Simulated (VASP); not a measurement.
# RbVF3 (Pm-3m) in VASP: single point with r2SCAN

Aim: the single point of RbVF3 with r2SCAN.

All numbers are computed with VASP 6.6.1; they aren't measurements. Logs are shortened: lines on timing, memory, paths and dates and some standing lists are left out, and cuts for length are marked.

## Step 1: The structure

It takes space group Pm-3m (No. 221, cubic). The conventional cell has a = 4.136 Å, b = 4.136 Å, c = 4.136 Å, α = 90.00°, β = 90.00°, γ = 90.00°. Rb (site symmetry m-3m) has 12 F at 2.92 Å as nearest neighbours. V (site symmetry m-3m) has 6 F at 2.07 Å as nearest neighbours. F (site symmetry 4/mmm) is surrounded by 2 V at 2.07 Å.

## Step 2: Single point, r2SCAN, collinear spin, typed start

The input, POSCAR:

```
RbVF3
1.0
    4.1357344580      0.0000000000      0.0000000000
    0.0000000000      4.1357344580      0.0000000000
    0.0000000000      0.0000000000      4.1357344580
Rb V F
1 1 3
Direct
    0.0000000000      0.0000000000      0.0000000000
    0.5000000000      0.5000000000      0.5000000000
    0.5000000000      0.5000000000      0.0000000000
    0.0000000000      0.5000000000      0.5000000000
    0.5000000000      0.0000000000      0.5000000000
```

The input, INCAR.step1:

```
SYSTEM = RbVF3
ALGO = Normal
EDIFF = 1E-4
ENCUT = 520
GGA = PE
ISMEAR = 0
ISPIN = 2
LASPH = .TRUE.
LCHARG = .FALSE.
LMAXMIX = 4
LREAL = .FALSE.
LWAVE = .TRUE.
MAGMOM = 0 2.5 0 0 0
NBANDS = 34
NELM = 150
PREC = Accurate
SIGMA = 0.02
```

The input, INCAR.step2:

```
SYSTEM = RbVF3
ALGO = Normal
EDIFF = 1E-6
ENCUT = 520
ISIF = 2
ISMEAR = 0
ISPIN = 2
ISTART = 1
LASPH = .TRUE.
LCHARG = .FALSE.
LMAXMIX = 4
LMIXTAU = .TRUE.
LORBIT = 11
LREAL = .FALSE.
LWAVE = .FALSE.
MAGMOM = 0 2.5 0 0 0
METAGGA = R2SCAN
NBANDS = 34
NELM = 150
PREC = Accurate
SIGMA = 0.02
```

The input, KPOINTS:

```
k-points
0
G
  8 8 8
  0 0 0
```

Potentials or basis: VASP PAW PBE potentials, release 64 (Rb_sv, V_sv, F).

Started as:

```
$ cat potpaw_PBE.64/Rb_sv/POTCAR potpaw_PBE.64/V_sv/POTCAR potpaw_PBE.64/F/POTCAR > POTCAR
$ cp INCAR.step1 INCAR
$ mpirun -np 1 vasp_std > vasp.out
$ cp INCAR.step2 INCAR
$ mpirun -np 1 vasp_std > vasp.out
```

OUTCAR:

```text
SYSTEM = RbVF3
   EDIFF = 1E-6
   ENCUT = 520
   ISIF = 2
   ISMEAR = 0
   ISPIN = 2
   ISTART = 1
   LASPH = .TRUE.
   LORBIT = 11
   LREAL = .FALSE.
   METAGGA = R2SCAN
   NELM = 150
   PREC = Accurate

 ion  position               nearest neighbor table
   1  0.000  0.000  0.000-   3 2.92   4 2.92   5 2.92   4 2.92   5 2.92   3 2.92   4 2.92   4 2.92
                             3 2.92   5 2.92   5 2.92   3 2.92   2 3.58   2 3.58   2 3.58   2 3.58
   2  0.500  0.500  0.500-   3 2.07   4 2.07   5 2.07   3 2.07   5 2.07   4 2.07   1 3.58   1 3.58
                             1 3.58   1 3.58   1 3.58   1 3.58   1 3.58   1 3.58
   3  0.500  0.500  0.000-   2 2.07   2 2.07   1 2.92   1 2.92   1 2.92   1 2.92
   4  0.000  0.500  0.500-   2 2.07   2 2.07   1 2.92   1 2.92   1 2.92   1 2.92
   5  0.500  0.000  0.500-   2 2.07   2 2.07   1 2.92   1 2.92   1 2.92   1 2.92

  LATTYP: Found a simple cubic cell.
 ALAT       =     4.1357344580

  Lattice vectors:

 A1 = (   4.1357344580,   0.0000000000,   0.0000000000)
 A2 = (   0.0000000000,   4.1357344580,   0.0000000000)
 A3 = (   0.0000000000,   0.0000000000,   4.1357344580)

Analysis of symmetry for initial positions (statically):
=====================================================================
 Subroutine PRICEL returns:
 Original cell was already a primitive cell.

 Routine SETGRP: Setting up the symmetry group for a
 simple cubic supercell.

 Subroutine GETGRP returns: Found 48 space group operations
 (whereof 48 operations were pure point group operations)
 out of a pool of 48 trial point group operations.

The static configuration has the point symmetry O_h .

Analysis of symmetry for dynamics (positions and initial velocities):
=====================================================================
 Subroutine PRICEL returns:
 Original cell was already a primitive cell.

 Routine SETGRP: Setting up the symmetry group for a
 simple cubic supercell.

 Subroutine GETGRP returns: Found 48 space group operations
 (whereof 48 operations were pure point group operations)
 out of a pool of 48 trial point group operations.

The dynamic configuration has the point symmetry O_h .

Analysis of structural, dynamic, and magnetic symmetry:
=====================================================================
 Subroutine PRICEL returns:
 Original cell was already a primitive cell.

 Routine SETGRP: Setting up the symmetry group for a
 simple cubic supercell.

 Subroutine GETGRP returns: Found 48 space group operations
 (whereof 48 operations were pure point group operations)
 out of a pool of 48 trial point group operations.

The overall configuration has the point symmetry O_h .

 Subroutine INISYM returns: Found 48 space group operations
 (whereof 48 operations are pure point group operations),
 and found     1 'primitive' translations

----------------------------------------------------------------------------------------

                                     Primitive cell

  volume of cell :      70.7388

  direct lattice vectors                    reciprocal lattice vectors
     4.135734458  0.000000000  0.000000000     0.241795021  0.000000000  0.000000000
     0.000000000  4.135734458  0.000000000     0.000000000  0.241795021  0.000000000
     0.000000000  0.000000000  4.135734458     0.000000000  0.000000000  0.241795021

  length of vectors
     4.135734458  4.135734458  4.135734458     0.241795021  0.241795021  0.241795021

  position of ions in fractional coordinates (direct lattice)
     0.000000000  0.000000000  0.000000000
     0.500000000  0.500000000  0.500000000
     0.500000000  0.500000000  0.000000000
     0.000000000  0.500000000  0.500000000
     0.500000000  0.000000000  0.500000000

  ion indices of the primitive-cell ions
   primitive index   ion index
                 1           1
                 2           2
                 3           3
                 4           4
                 5           5

[... 28 lines left out ...]
  0.000000  0.000000  0.000000      1.000000
  0.125000  0.000000  0.000000      6.000000
  0.250000  0.000000  0.000000      6.000000
  0.375000  0.000000  0.000000      6.000000
  0.500000  0.000000  0.000000      3.000000
  0.125000  0.125000  0.000000     12.000000
[... 16 lines left out ...]
  0.375000  0.375000  0.125000     24.000000
  0.500000  0.375000  0.125000     24.000000
 [... further k-points ...]
   k-points           NKPTS =     35   k-points in BZ     NKDIM =     35   number of bands    NBANDS=     34
   number of dos      NEDOS =    301   number of ions     NIONS =      5
   total plane-waves  NPLWV =  32768
   dimension x,y,z NGX =    32 NGY =   32 NGZ =   32
   dimension x,y,z NGXF=    64 NGYF=   64 NGZF=   64
   ions per type =               1   1   3
   NGX,Y,Z   is equivalent  to a cutoff of  12.86, 12.86, 12.86 a.u.
   NGXF,Y,Z  is equivalent  to a cutoff of  25.73, 25.73, 25.73 a.u.
 SYSTEM =  RbVF3
   PREC   = accura    normal or accurate (medium, high low for compatibility)
   ISTART =      1    job   : 0-new  1-cont  2-samecut
   ICHARG =      0    charge: 1-file 2-atom 10-const
   ISPIN  =      2    spin polarized calculation?
   LNONCOLLINEAR =      F non collinear calculations
   LSORBIT =      F    spin-orbit coupling
   LASPH  =      T    aspherical Exc in radial PAW
   ENCUT  =  520.0 eV  38.22 Ry    6.18 a.u.   7.69  7.69  7.69*2*pi/ulx,y,z
   NELM   =    150;   NELMIN=  2; NELMDL=  0     # of ELM steps
   EDIFF  = 0.1E-05   stopping-criterion for ELM
   LREAL  =      F    real-space projection
   EDIFFG = 0.1E-04   stopping-criterion for IOM
   NSW    =      0    number of steps for IOM
   IBRION =     -1    ionic relax: 0-MD 1-quasi-New 2-CG
   NFREE  =      0    steps in history (QN), initial steepest desc. (CG)
   ISIF   =      2    stress and relaxation
   ISYM   =      2    0-nonsym 1-usesym 2-fastsym
   POTIM  = 0.5000    time-step for ionic-motion
   TEBEG  =    0.0;   TEEND  =   0.0 temperature during run
   PSTRESS=    0.0 pullay stress
   NELECT =      43.0000    total number of electrons
   NUPDOWN=      -1.0000    fix difference up-down
   EMIN   =  10.00;   EMAX   =-10.00  energy-range for DOS
   EFERMI =   0.00;   METHOD = LEGACY
   ISMEAR =     0;   SIGMA  =   0.02  broadening in eV -4-tet -1-fermi 0-gaus
   EFERMI_NEDOS =   21; number of points for ismear=-14 and -15
   IALGO  =     38    algorithm
   IMIX   =      4    mixing-type and parameters
     AMIX     =   0.40;   BMIX     =  1.00
     AMIX_MAG =   1.60;   BMIX_MAG =  1.00
  volume/ion in A,a.u.               =      14.15        95.47
  Fermi-wavevector in a.u.,A,eV,Ry     =   1.386793  2.620659 26.166658  1.923195
  Thomas-Fermi vector in A             =   2.511075
   LORBIT       =     11    0 simple, 1 ext, 2 COOP (PROOUT), +10 PAW based schemes
   METAGGA = R2SCAN    functional components
   LHFCALC =     F    Hartree Fock is set to
   AEXX    =    0.0000 exact exchange contribution
   IVDW    =     0    specifies the selected vdW correction
   LEPSILON=     F    determine dielectric tensor
   LRPA    =     F    only Hartree local field effects (RPA)
 spin polarized calculation
 Gauss-broadening in eV      SIGMA  =   0.02
  energy-cutoff  :      520.00
  volume of cell :       70.74
 maximum number of plane-waves:      1935
 NGX is ok and might be reduce to    32
   NGX = 15   NGY = 15   NGZ = 15

 number of electron      43.0000013 magnetization       2.9999995

 Free energy of the ion-electron system (eV)
  ---------------------------------------------------
  ext. energy  EPLUGINS =         0.00000000
  ---------------------------------------------------
  free energy    TOTEN  =       -52.72777512 eV

  energy without entropy =      -52.72777512  energy(sigma->0) =      -52.72777512

 E-fermi :   4.6355     XC(G=0): -10.5838

 val. band max:        4.5136413946   @ k =   0.5000   0.5000   0.5000
 cond. band min:       6.5189053665   @ k =   0.0000   0.0000   0.0000
 fundamental gap:      2.0052639719
 Fermi energy:         4.6355080768

 spin component 1

 k-point     1 :       0.0000    0.0000    0.0000
  band No.  band energies     occupation
      1     -62.7472      1.00000
      2     -35.6645      1.00000
      3     -35.6644      1.00000
      4     -35.6642      1.00000
      5     -24.3201      1.00000
      6     -22.4304      1.00000
[... 853 lines left out ...]
     32      14.4721      0.00000
     33      15.2313      0.00000

 [... further k-points ...]

 spin component 2

 k-point     1 :       0.0000    0.0000    0.0000
  band No.  band energies     occupation
      1     -59.6039      1.00000
      2     -32.4605      1.00000
      3     -32.4604      1.00000
      4     -32.4604      1.00000
      5     -24.3142      1.00000
      6     -22.3594      1.00000
[... 853 lines left out ...]
     32      14.5976      0.00000
     33      15.6791      0.00000

 [... further k-points ...]

 [bands above 33 left out]

------------------------ aborting loop because EDIFF is reached ----------------------------------------

  FORCE on cell =-STRESS in cart. coord.  units (eV):
  Direction    XX          YY          ZZ          XY          YZ          ZX
  --------------------------------------------------------------------------------------
  -------------------------------------------------------------------------------------
  Total        1.2737366      1.2737366      1.2737366      0.0000000      0.0000000      0.0000000
  in kB       28.8491002     28.8491002     28.8491002      0.0000000      0.0000000      0.0000000
  external PRESSURE =      28.8491002 kB  Pullay stress =       0.0000000 kB

 VOLUME and BASIS-vectors are now :
 -----------------------------------------------------------------------------
  energy-cutoff  :      520.00
  volume of cell :       70.74
      direct lattice vectors                 reciprocal lattice vectors
     4.135734458  0.000000000  0.000000000     0.241795021  0.000000000  0.000000000
     0.000000000  4.135734458  0.000000000     0.000000000  0.241795021  0.000000000
     0.000000000  0.000000000  4.135734458     0.000000000  0.000000000  0.241795021

 POSITION                                       TOTAL-FORCE (eV/Angst)
 -----------------------------------------------------------------------------------
      0.00000      0.00000      0.00000         0.000000      0.000000      0.000000
      2.06787      2.06787      2.06787         0.000000      0.000000      0.000000
      2.06787      2.06787      0.00000         0.000000      0.000000      0.000000
      0.00000      2.06787      2.06787         0.000000      0.000000      0.000000
      2.06787      0.00000      2.06787         0.000000      0.000000      0.000000
 -----------------------------------------------------------------------------------
    total drift:                                0.000000     -0.000000     -0.000000

  FREE ENERGIE OF THE ION-ELECTRON SYSTEM (eV)
  ---------------------------------------------------
  free  energy   TOTEN  =       -52.7277751170 eV

  energy  without entropy=      -52.7277751170  energy(sigma->0) =      -52.72777512

 total charge

# of ion       s       p       d       tot
------------------------------------------
    1        1.941   5.419   0.026   7.386
    2        2.123   6.114   3.131  11.368
    3        1.735   4.414   0.000   6.149
    4        1.735   4.414   0.000   6.149
    5        1.735   4.414   0.000   6.149
--------------------------------------------------
tot          9.267  24.776   3.158  37.201

 magnetization (x)

# of ion       s       p       d       tot
------------------------------------------
    1       -0.000  -0.000   0.002   0.002
    2        0.013   0.011   2.670   2.694
    3        0.000   0.024   0.000   0.025
    4        0.000   0.024   0.000   0.025
    5        0.000   0.024   0.000   0.025
--------------------------------------------------
tot          0.014   0.084   2.672   2.770
```

It took 6.2 min on 1 thread of AMD EPYC 7R43 (Zen 3), shared host; peak memory 0.27 GiB.

Results:

```yaml
Free_energy: -52.7278 eV
Pressure: 2.9 GPa
Band_gap_on_the_k_mesh: 2.01 eV, indirect (least direct gap 2.36 eV)
Net_moment: 3.00 μB per cell
Site_moments: Rb +0.00; V +2.69; F +0.03 μB
Valence_electrons_inside_the_program's_atomic_spheres: Rb 7.39; V 11.37; F 6.15
```

Caveat: the PAW data sets were made with another functional, which shifts forces and pressure a little.
